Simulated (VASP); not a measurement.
**A VASP study of NbN (PBEsol): structure first, properties next**

What structure does NbN take at this level, and what are its properties? The steps: full relaxation (PBEsol), second relaxation, density, ELF and potential (PBEsol), band structure (PBEsol), total and projected DOS (PBEsol), vibrations at Γ (PBEsol), volume scan with PBEsol and fit for PBEsol. The start is a cell from a database of measured crystal structures.

Method: PBEsol; plane waves and PAW (Nb_sv, N), in VASP 6.6.1.

Report form: the programs' logs are mostly left out.

### Step 1. The starting structure

Before any relaxation, the start is as follows. Symmetry: P6_3/mmc, No. 194, hexagonal system. Conventional cell: a = 2.967 Å, b = 2.967 Å, c = 5.538 Å, α = 90.00°, β = 90.00°, γ = 120.00°. Nearest to Nb lie 6 N at 2.20 Å. Nearest to N lie 6 Nb at 2.20 Å. Farther neighbours and most contacts between anions are not listed.

As a file:

```
Nb N
1.0
     2.96700    0.00000    0.00000
    -1.48350    2.56950    0.00000
     0.00000    0.00000    5.53800
Nb N
2 2
Direct
  0.33333 0.66667 0.25000
  0.66667 0.33333 0.75000
  0.00000 0.00000 0.00000
  0.00000 0.00000 0.50000
```

### Step 2. Full relaxation (PBEsol)

The start need not lie at this functional's minimum. ISIF = 3 frees volume, shape and positions, and EDIFFG sets the threshold on forces and stress at which the search stops. PBEsol restores the gradient expansion of exchange and is tuned for the cells of solids.

INCAR reads:

```
SYSTEM = NbN
PREC = Accurate
ENCUT = 520
EDIFF = 1E-06
NELM = 100
ISMEAR = 0
SIGMA = 0.05
LREAL = .FALSE.
ALGO = Normal
GGA = PS
NBANDS = 24
LASPH = .TRUE.
LORBIT = 11
LWAVE = .FALSE.
LCHARG = .FALSE.
KPAR = 4
IBRION = 2
NSW = 60
ISIF = 3
EDIFFG = -0.01
```

POSCAR reads:

```
NbN
1.0
    2.9670000000      0.0000000000      0.0000000000
   -1.4835000000      2.5694973730      0.0000000000
    0.0000000000      0.0000000000      5.5380000000
Nb N
2 2
Direct
    0.3333333333      0.6666666667      0.2500000000
    0.6666666667      0.3333333333      0.7500000000
    0.0000000000      0.0000000000      0.0000000000
    0.0000000000      0.0000000000      0.5000000000
```

KPOINTS reads:

```
Automatic mesh
0
Gamma
9 9 4
0 0 0
```

The projector-augmented-wave data sets are Nb_sv and N (PBE family, release 64).

On the command line:

```sh
> mpirun -np 4 vasp_std
```

The job ended after 38 s (4 MPI ranks of Intel Xeon Platinum 8488C (Sapphire Rapids), shared host; peak memory 0.71 GiB; 2.5 min of CPU time).

The k-mesh is coarse for a metal. The PAW data sets were made with PBE, which is usual practice but a small mismatch for other functionals. The run keeps the 24 symmetry operations of its start, so it cannot find a distortion of lower symmetry.

Relaxation path:

```
step  energy less that of the first step (eV)  largest force (eV/Å)  pressure (GPa)  volume (Å³)
   1                                   0.0000                0.0000           -4.09        42.22
   2                                   0.0261                0.0000            9.80        40.59
   3                                  -0.0069                0.0000           -0.03        41.70
   4                                  -0.0069                0.0000            0.04        41.69
   5                                  -0.0069                0.0000            0.04        41.70
```

```
conventional cell, symmetrised  before  after  change
                         a (Å)   2.967  2.957  -0.3 %
                         b (Å)   2.967  2.957  -0.3 %
                         c (Å)   5.538  5.507  -0.6 %
              volume (Å³/atom)   10.56  10.42  -1.2 %
```

Final coordinates:

```xyz
4
Lattice="2.9567 0.0000 0.0000 -1.4783 2.5606 0.0000 0.0000 0.0000 5.5074" Properties=species:S:1:pos:R:3 pbc="T T T"
Nb    0.0000    1.7070    1.3769
Nb    1.4783    0.8535    4.1306
N     0.0000    0.0000    0.0000
N     0.0000    0.0000    2.7537
```

Numbers from this step:

```
electrons                       : 36
bands                           : 24
irreducible k-points            : 36
symmetry operations             : 24
free energy (TOTEN)             : -44.42 eV
energy at zero smearing         : -44.42 eV
Fermi energy                    : 13.77 eV
pressure                        : 0.03662 GPa
metallic                        : yes
SCF cycles over all ionic steps : 40
```

It ends with forces that vanish by symmetry and a pressure of 0.04 GPa. The volume lies -1.2 % from that of the database's start, which holds the thermal and zero-point expansion of its experiment.

### Step 3. Second relaxation

A relaxation keeps the plane waves of the cell it began with, so it is repeated from the new cell, on a basis made for it.

INCAR is that of step 2.

POSCAR reads:

```
NbN
1.0
    2.9566772867      0.0000000000      0.0000000000
   -1.4783386434      2.5605576411      0.0000000000
    0.0000000000      0.0000000000      5.5074353430
Nb N
2 2
Direct
    0.3333333333      0.6666666667      0.2500000000
    0.6666666667      0.3333333333      0.7500000000
    0.0000000000      0.0000000000      0.0000000000
    0.0000000000      0.0000000000      0.5000000000
```

KPOINTS is that of step 2.

On the command line:

```sh
> mpirun -np 4 vasp_std
```

Wall time 14 s (4 MPI ranks); peak memory 0.7 GiB; 52 s of CPU time.

Little changed from the start: no atom moved by 0.005 Å and no cell edge by 0.1 %.

Numbers from this step:

```
Fermi energy                    : 13.76 eV
pressure                        : -0.08326 GPa
SCF cycles over all ionic steps : 18
```

It ends with forces that vanish by symmetry and a pressure of -0.08 GPa. The volume moved by only 0.04 %, so the volume is settled.

### Step 4. Density, ELF and potential (PBEsol)

A single point on the relaxed cell gives a clean self-consistent state, with density, ELF and potential written out.

Changes to INCAR since step 3:

```diff
@@ -14,7 +14,5 @@
 LWAVE = .FALSE.
-LCHARG = .FALSE.
-KPAR = 4
-IBRION = 2
-NSW = 60
-ISIF = 3
-EDIFFG = -0.01
+LCHARG = .TRUE.
+ISIF = 2
+LELF = .TRUE.
+LVHAR = .TRUE.
```

POSCAR reads:

```
NbN
1.0
    2.9565991295      0.0000000000      0.0000000000
   -1.4782995648      2.5604899549      0.0000000000
    0.0000000000      0.0000000000      5.5102048565
Nb N
2 2
Direct
    0.3333333333      0.6666666667      0.2500000000
    0.6666666667      0.3333333333      0.7500000000
    0.0000000000      0.0000000000      0.0000000000
    0.0000000000      0.0000000000      0.5000000000
```

KPOINTS is that of step 3.

On the command line:

```sh
> mpirun -np 4 vasp_std
```

The job ended after 11 s (4 MPI ranks; peak memory 0.5 GiB).

This step gave:

```yaml
scf_cycles: 14
pressure: -0.1073 GPa
```

Valence electrons inside each PAW sphere by angular momentum. Sphere charges, by row:

| atom | s (e) | p (e) | d (e) | tot (e) |
| --- | --- | --- | --- | --- |
| Nb1 | 2.157 | 6.071 | 2.459 | 10.69 |
| Nb2 | 2.157 | 6.071 | 2.459 | 10.69 |
| N3 | 1.228 | 2.513 | 0 | 3.741 |
| N4 | 1.228 | 2.513 | 0 | 3.741 |

Valence density in the ac plane at fractional y = 0.000, with atoms of N within 0.2 Å of it. It is the smooth field of the valence electrons, not physical close to the nuclei.

Ten even steps from '0' (0.2 e/Å³) to '9' (3.7 e/Å³):
```
996310000001369
874210000001247
432100000000123
111000000000011
000000111100000
000001122110000
000001222210000
000001122110000
000000111100000
111000000000011
432100000000123
874210000001247
996310000001369
997410000001479
996310000001369
874210000001247
432100000000123
111000000000011
000000111100000
000001122110000
000001222210000
000001122110000
000000111100000
111000000000011
432100000000123
874210000001247
996310000001369
997410000001479
```
Columns run along a (3.0 Å), rows up along c (5.5 Å). Atoms in or near the plane, at fractional coordinates: N at (0.00, 0.00), N at (0.00, 0.50).

ELF in the ac plane at fractional y = 0.000, with atoms of N within 0.2 Å of it. It is the smooth field of the valence electrons, not physical close to the nuclei.

Values, 24 rows by 15 columns, each cell a mean:
```
0.33 0.49 0.74 0.81 0.74 0.50 0.23 0.12 0.12 0.23 0.50 0.74 0.81 0.74 0.49
0.71 0.76 0.80 0.77 0.60 0.32 0.14 0.09 0.09 0.14 0.32 0.60 0.77 0.80 0.76
0.79 0.78 0.73 0.59 0.36 0.18 0.12 0.11 0.11 0.12 0.18 0.36 0.59 0.73 0.78
0.61 0.57 0.48 0.32 0.19 0.17 0.22 0.26 0.26 0.22 0.17 0.19 0.32 0.48 0.57
0.30 0.27 0.22 0.16 0.17 0.27 0.40 0.48 0.48 0.40 0.27 0.17 0.16 0.22 0.27
0.15 0.14 0.13 0.13 0.19 0.35 0.51 0.59 0.59 0.51 0.35 0.19 0.13 0.13 0.14
0.26 0.24 0.19 0.15 0.17 0.28 0.43 0.51 0.51 0.43 0.29 0.17 0.15 0.19 0.24
0.57 0.54 0.43 0.29 0.18 0.18 0.24 0.29 0.29 0.24 0.18 0.18 0.29 0.43 0.54
0.78 0.77 0.71 0.55 0.33 0.17 0.12 0.12 0.12 0.12 0.17 0.33 0.55 0.71 0.77
0.73 0.77 0.80 0.76 0.57 0.30 0.13 0.08 0.08 0.13 0.30 0.57 0.76 0.80 0.77
0.39 0.53 0.75 0.81 0.72 0.48 0.22 0.11 0.11 0.22 0.48 0.72 0.81 0.75 0.53
0.08 0.29 0.67 0.81 0.77 0.56 0.28 0.14 0.14 0.28 0.56 0.77 0.81 0.67 0.29
0.33 0.49 0.74 0.81 0.74 0.50 0.23 0.12 0.12 0.23 0.50 0.74 0.81 0.74 0.49
0.71 0.76 0.80 0.77 0.60 0.32 0.14 0.09 0.09 0.14 0.32 0.60 0.77 0.80 0.76
0.79 0.78 0.73 0.59 0.36 0.18 0.12 0.11 0.11 0.12 0.18 0.36 0.59 0.73 0.78
0.61 0.57 0.48 0.32 0.19 0.17 0.22 0.26 0.26 0.22 0.17 0.19 0.32 0.48 0.57
0.30 0.27 0.22 0.16 0.17 0.27 0.40 0.48 0.48 0.40 0.27 0.17 0.16 0.22 0.27
0.15 0.14 0.13 0.13 0.19 0.35 0.51 0.59 0.59 0.51 0.35 0.19 0.13 0.13 0.14
0.26 0.24 0.19 0.15 0.17 0.29 0.43 0.51 0.51 0.43 0.28 0.17 0.15 0.19 0.24
0.57 0.54 0.43 0.29 0.18 0.18 0.24 0.29 0.29 0.24 0.18 0.18 0.29 0.43 0.54
0.78 0.77 0.71 0.55 0.33 0.17 0.12 0.12 0.12 0.12 0.17 0.33 0.55 0.71 0.77
0.73 0.77 0.80 0.76 0.57 0.30 0.13 0.08 0.08 0.13 0.30 0.57 0.76 0.80 0.77
0.39 0.53 0.75 0.81 0.72 0.48 0.22 0.11 0.11 0.22 0.48 0.72 0.81 0.75 0.53
0.08 0.29 0.67 0.81 0.77 0.56 0.28 0.14 0.14 0.28 0.56 0.77 0.81 0.67 0.29
```
Columns run along a (3.0 Å), rows up along c (5.5 Å). Atoms in or near the plane, at fractional coordinates: N at (0.00, 0.00), N at (0.00, 0.50).

Electrostatic potential energy in the ac plane at fractional y = 0.000, with atoms of N within 0.2 Å of it. With pseudopotentials it is smooth inside the atoms' cores, unlike the true potential.

Ten even steps from '0' (-51 eV) to '9' (-1 eV):
```
100699999999600
004899999999840
568999999999986
999998877889999
999997655679999
999986544568999
999986433468999
999986544568999
999997655679999
999998877889999
568999999999986
004899999999840
100699999999600
410599999999501
100699999999600
004899999999840
568999999999986
999998877889999
999997655679999
999986544568999
999986433468999
999986544568999
999997655679999
999998877889999
568999999999986
004899999999840
100699999999600
410599999999501
```
Columns run along a (3.0 Å; values clipped at the 3rd and 97th percentile), rows up along c (5.5 Å). Atoms in or near the plane, at fractional coordinates: N at (0.00, 0.00), N at (0.00, 0.50).

In this run the pressure is -0.11 GPa, small enough to go on.

### Step 5. Band structure (PBEsol)

The mesh alone shows little of the dispersion and can miss band extrema, so KPOINTS_OPT adds a path through the symmetry points after the self-consistent cycle.

INCAR reads:

```
SYSTEM = NbN
PREC = Accurate
ENCUT = 520
EDIFF = 1E-06
NELM = 100
ISMEAR = 0
SIGMA = 0.05
LREAL = .FALSE.
ALGO = Normal
GGA = PS
NBANDS = 32
LASPH = .TRUE.
LORBIT = 11
LWAVE = .FALSE.
LCHARG = .FALSE.
KPAR = 4
```

POSCAR is that of step 4.

KPOINTS is that of step 4.

KPOINTS_OPT reads:

```
Line mode
16
Line-mode
Reciprocal
  0.00000000   0.00000000   0.00000000 GAMMA
  0.50000000   0.00000000   0.00000000 M

  0.50000000   0.00000000   0.00000000 M
  0.33333333   0.33333333   0.00000000 K

  0.33333333   0.33333333   0.00000000 K
  0.00000000   0.00000000   0.00000000 GAMMA

  0.00000000   0.00000000   0.00000000 GAMMA
  0.00000000   0.00000000   0.50000000 A

  0.00000000   0.00000000   0.50000000 A
  0.50000000   0.00000000   0.50000000 L

  0.50000000   0.00000000   0.50000000 L
  0.33333333   0.33333333   0.50000000 H

  0.33333333   0.33333333   0.50000000 H
  0.00000000   0.00000000   0.50000000 A

  0.50000000   0.00000000   0.50000000 L
  0.50000000   0.00000000   0.00000000 M

  0.33333333   0.33333333   0.00000000 K
  0.33333333   0.33333333   0.50000000 H
```

On the command line:

```sh
> mpirun -np 4 vasp_std
```

Run time: 29 s. Hardware: 4 MPI ranks; peak memory 0.81 GiB.

Spin-orbit coupling is off here; it would split degenerate levels.

This step gave:

```yaml
scf_cycles: 13
bands: 32
pressure: -0.1093 GPa
```

Electronic bands along the path, in eV, zero at the Fermi level; # counts the bands kept:

```
          point     #5     #6     #7     #8     #9   #10   #11   #12
              Γ  -4.18  -2.97  -2.78  -1.12  -1.12  0.27  0.27  0.66
0.47 of the way  -4.51  -3.47  -3.25  -1.30   0.50  1.43  1.87  2.80
              M  -4.07  -3.65  -3.58   0.63   1.38  1.83  3.11  3.46
0.47 of the way  -4.92  -4.36  -2.71   0.19   2.22  2.56  2.66  2.84
              K  -6.51  -5.10  -0.84  -0.84   1.97  2.17  2.17  3.41
0.53 of the way  -4.48  -3.79  -3.15  -1.32   1.13  1.76  1.98  2.58
              Γ  -4.18  -2.97  -2.78  -1.12  -1.12  0.27  0.27  0.66
0.53 of the way  -4.54  -4.54  -1.12  -0.39  -0.39  0.53  0.64  0.64
              A  -4.98  -4.98  -0.02  -0.02   0.66  0.66  0.66  0.66
0.47 of the way  -4.95  -4.95  -1.60  -1.60   0.90  0.90  1.61  1.61
              L  -5.19  -5.19  -1.35  -1.35   2.93  2.93  3.45  3.45
0.53 of the way  -5.09  -5.09  -1.09  -1.09   2.25  2.25  3.56  3.56
              H  -5.01  -5.01  -0.66  -0.66   1.74  1.74  3.48  3.48
0.53 of the way  -4.98  -4.98  -1.87  -1.87   1.63  1.63  1.75  1.75
              A  -4.98  -4.98  -0.02  -0.02   0.66  0.66  0.66  0.66
      jump to L  -5.19  -5.19  -1.35  -1.35   2.93  2.93  3.45  3.45
0.53 of the way  -5.15  -4.08  -2.73  -0.05   2.15  2.22  3.27  3.41
              M  -4.07  -3.65  -3.58   0.63   1.38  1.83  3.11  3.46
      jump to K  -6.51  -5.10  -0.84  -0.84   1.97  2.17  2.17  3.41
0.47 of the way  -5.64  -5.45  -0.76  -0.76   1.98  1.98  2.52  3.60
              H  -5.01  -5.01  -0.66  -0.66   1.74  1.74  3.48  3.48
```

Of the projections kept (Nb, N), the largest for each band there; the rest of the weight can lie on other orbitals:

```csv
point,#5,#6,#7,#8,#9,#10,#11,#12
Γ,N 0.73,Nb 1.00,N 0.94,Nb 1.00,Nb 1.00,Nb 1.00,Nb 1.00,Nb 0.69
M,Nb 0.98,N 0.84,N 0.87,Nb 0.80,Nb 0.81,Nb 1.00,Nb 0.97,Nb 0.77
K,N 0.62,N 0.61,Nb 0.83,Nb 0.83,Nb 0.91,Nb 0.95,Nb 0.95,Nb 0.83
Γ,N 0.73,Nb 1.00,N 0.94,Nb 1.00,Nb 1.00,Nb 1.00,Nb 1.00,Nb 0.69
A,N 0.57,N 0.57,Nb 0.66,Nb 0.66,Nb 0.93,Nb 0.93,Nb 0.93,Nb 0.93
L,N 0.63,N 0.63,Nb 0.71,Nb 0.71,Nb 0.94,Nb 0.94,Nb 0.88,Nb 0.88
```

There is no gap at this level.

### Step 6. Total and projected DOS (PBEsol)

Here the states are counted by energy and projected on the atoms. The mesh is finer than in the run before.

Changes to INCAR since step 5:

```diff
@@ -5,3 +5,3 @@
 NELM = 100
-ISMEAR = 0
+ISMEAR = -5
 SIGMA = 0.05
@@ -16 +16,2 @@
 KPAR = 4
+NEDOS = 2001
```

POSCAR is that of step 5.

KPOINTS reads:

```
Automatic mesh
0
Gamma
13 13 6
0 0 0
```

On the command line:

```sh
> mpirun -np 4 vasp_std
```

Wall time 18 s (4 MPI ranks); peak memory 0.9 GiB.

With tetrahedra the forces and stress of a metal are not exact derivatives of the energy.

This step gave:

- irreducible k-points: 84
- Fermi energy: 13.74 eV
- pressure: -0.1325 GPa
- DOS at the Fermi level: 0.7661 states/eV/cell

The density of states has structure finer than the step of the table below, so its rows give means over 0.5 eV, whole bins alone (the curve runs from -12.0 to 3.60 eV). Peaks (eV: height): total -7.08: 3.74, -6.76: 5.39, -4.91: 5.37, 3.36: 5.65; Nb d -6.76: 1.22, -4.91: 1.18, 2.16: 3.00, 3.36: 3.77; N p -7.08: 1.29, -6.76: 1.89, -4.91: 2.27, 3.52: 0.716; Nb p -7.08: 0.126, -6.76: 0.239, -5.07: 0.172; N s 3.36: 0.218.

States under -12.0 eV and over 3.6 eV are left out. The density of states by energy, zero at the Fermi level; means over each step; values in states/eV/cell:

```
energy (eV)    total     Nb d      N p     Nb p      N s     Nb s
       -9.5        0        0        0        0        0        0
       -9.0  0.00886  0.00115  0.00256   4.3e-5   2.6e-5  0.00117
       -8.5    0.366   0.0582    0.109  0.00328  0.00179   0.0362
       -8.0     1.57    0.284    0.491   0.0228  0.00988    0.114
       -7.5     2.22    0.432    0.721   0.0534   0.0175    0.109
       -7.0     3.48    0.749     1.20    0.133   0.0181   0.0816
       -6.5     3.60    0.821     1.29    0.129   0.0148   0.0650
       -6.0     2.84    0.681     1.07   0.0676  0.00925   0.0436
       -5.5     2.07    0.469    0.802   0.0607  0.00622   0.0200
       -5.0     4.02    0.840     1.68    0.139  0.00763   0.0125
       -4.5     2.74    0.550     1.17   0.0920  0.00592  0.00992
       -4.0    0.879    0.156    0.405   0.0279  0.00192  0.00419
       -3.5    0.307   0.0727    0.122  0.00865   8.3e-4  0.00178
       -3.0    0.765    0.345    0.131   0.0157  0.00162  0.00627
       -2.5     1.06    0.519    0.157   0.0197  0.00162  0.00809
       -2.0     1.18    0.611    0.159   0.0218  0.00149  0.00811
       -1.5     1.54    0.865    0.177   0.0258  0.00184  0.00989
       -1.0     1.56    0.920    0.157   0.0293  0.00186  0.00866
       -0.5     1.26    0.772    0.107   0.0300  0.00180  0.00469
        0.0    0.826    0.528   0.0585   0.0224  0.00129  0.00202
        0.5    0.587    0.438   0.0228  0.00564  0.00121  0.00114
        1.0     1.33    0.964   0.0908  0.00512   0.0110  0.00927
        1.5     2.77     1.85    0.273   0.0113   0.0455   0.0363
        2.0     3.77     2.72    0.284   0.0172   0.0700   0.0313
        2.5     3.58     2.55    0.278   0.0249    0.110   0.0297
        3.0     4.23     2.90    0.420   0.0335    0.157   0.0511
```

The finer mesh and the other smearing move the Fermi level by -0.02 eV from the 9×9×4 run, a small shift, which tests the Fermi level alone. Of the states within 0.3 eV of the Fermi level, the largest shares in the PAW spheres are Nb d 64 % and N p 7 %. The rest lies in smaller channels or between the spheres.

### Step 7. Vibrations at Γ (PBEsol)

Zone-centre modes test whether the atoms sit at a minimum within this cell. IBRION = 8 takes the force constants from linear response, which needs tightly converged orbitals.

INCAR reads:

```
SYSTEM = NbN
PREC = Accurate
ENCUT = 520
EDIFF = 1E-08
NELM = 100
ISMEAR = 1
SIGMA = 0.2
LREAL = .FALSE.
ALGO = Normal
GGA = PS
NBANDS = 24
LASPH = .TRUE.
LORBIT = 11
LWAVE = .FALSE.
LCHARG = .FALSE.
KPAR = 4
IBRION = 8
ISIF = 2
```

POSCAR is that of step 6.

KPOINTS reads:

```
Automatic mesh
0
Gamma
15 15 7
0 0 0
```

On the command line:

```sh
> mpirun -np 4 vasp_std
```

Run time: 6.8 min. Hardware: 4 MPI ranks; peak memory 3.5 GiB; 27 min of CPU time.

Energies printed during the response cycles are not total energies of the cell.

Numbers from this step:

* bands: 24
* irreducible k-points: 108
* pressure of the cell: -0.1949 GPa
* largest force of the cell: 0 eV/Å
* Fermi energy: 13.77 eV

The modes at Γ (shares of kinetic energy by element, %):

```
mode  frequency (cm⁻¹)  symmetry  Nb %  N %
   1              -0.1  acoustic    87   13
   2              -0.1  acoustic    87   13
   3              -0.1  acoustic    87   13
   4             176.7       E2g   100    0
   5             176.7       E2g   100    0
   6             340.8        Bg   100    0
   7             458.6       E1u    13   87
   8             458.6       E1u    13   87
   9             495.8       E2u     0  100
  10             495.8       E2u     0  100
  11             631.8       A2u    13   87
  12             660.2        Bu     0  100
```

Displacements in mode 5 (176.7 cm⁻¹), the largest set to 1:
```
Nb1 -1.00  0.39  0.00
Nb2  1.00 -0.39  0.00
N3   0.00  0.00  0.00
N4   0.00  0.00  0.00
```

Displacements in mode 8 (458.6 cm⁻¹), the largest set to 1:
```
Nb1 -0.15  0.06  0.00
Nb2 -0.15  0.06  0.00
N3   1.00 -0.39  0.00
N4   1.00 -0.39  0.00
```

The three acoustic modes lie within 0.1 cm⁻¹ of zero, and all others are real. By the characters of their eigenvectors the optical modes sort into (cm⁻¹) Raman active: E2g 177; infrared active: E1u 459, A2u 632; silent: Bg 341, E2u 496, Bu 660. B labels carry no number here, since it depends on the setting of the axes. With a centre of inversion no mode is active in both.

### Step 8. Volume scan with PBEsol, volume scale 0.94

An equation of state needs energies on both sides of the minimum, all on one mesh and cutoff.

INCAR reads:

```
SYSTEM = NbN
PREC = Accurate
ENCUT = 520
EDIFF = 1E-06
NELM = 100
ISMEAR = 0
SIGMA = 0.05
LREAL = .FALSE.
ALGO = Normal
GGA = PS
NBANDS = 24
LASPH = .TRUE.
LORBIT = 11
LWAVE = .FALSE.
LCHARG = .FALSE.
KPAR = 4
ISIF = 2
```

POSCAR reads:

```
NbN
1.0
    2.8962434363      0.0000000000      0.0000000000
   -1.4481217182      2.5082203913      0.0000000000
    0.0000000000      0.0000000000      5.3977201336
Nb N
2 2
Direct
    0.3333333333      0.6666666667      0.2500000000
    0.6666666667      0.3333333333      0.7500000000
    0.0000000000      0.0000000000      0.0000000000
    0.0000000000      0.0000000000      0.5000000000
```

KPOINTS reads:

```
Automatic mesh
0
Gamma
9 9 4
0 0 0
```

On the command line:

```sh
> mpirun -np 4 vasp_std
```

It took 8 s on 4 MPI ranks; peak memory 0.64 GiB; 30 s of CPU time.

The scan keeps the cell's shape and the fractional positions fixed.

This step gave:

| Item | Value |
| --- | --- |
| irreducible k-points | 36 |
| free energy (TOTEN) | -44.24 eV |
| energy at zero smearing | -44.24 eV |
| Fermi energy | 14.83 eV |
| pressure | 24.08 GPa |

The pressure here is 24.08 GPa.

(Continued in part 2 of 2.)

[Lines on the potential files, build, host, timing and source positions are cut from VASP's logs without a mark.]

[Logs are printed without paths, hosts, clocks, repeated set-up lines and the standing remarks that a program may print on its own settings, such as how far it seeks lower states.]

[Hosts, paths, dates, database ids (printed as entryN), source tags and the programs' standing remarks are cut or masked in the printed files.]

[A measured line is paired with the nearest computed mode of its activity, which favours agreement.]

[In band tables of VASP the shares of atoms and orbitals are scaled to a sum of 1 inside the atoms' spheres.]
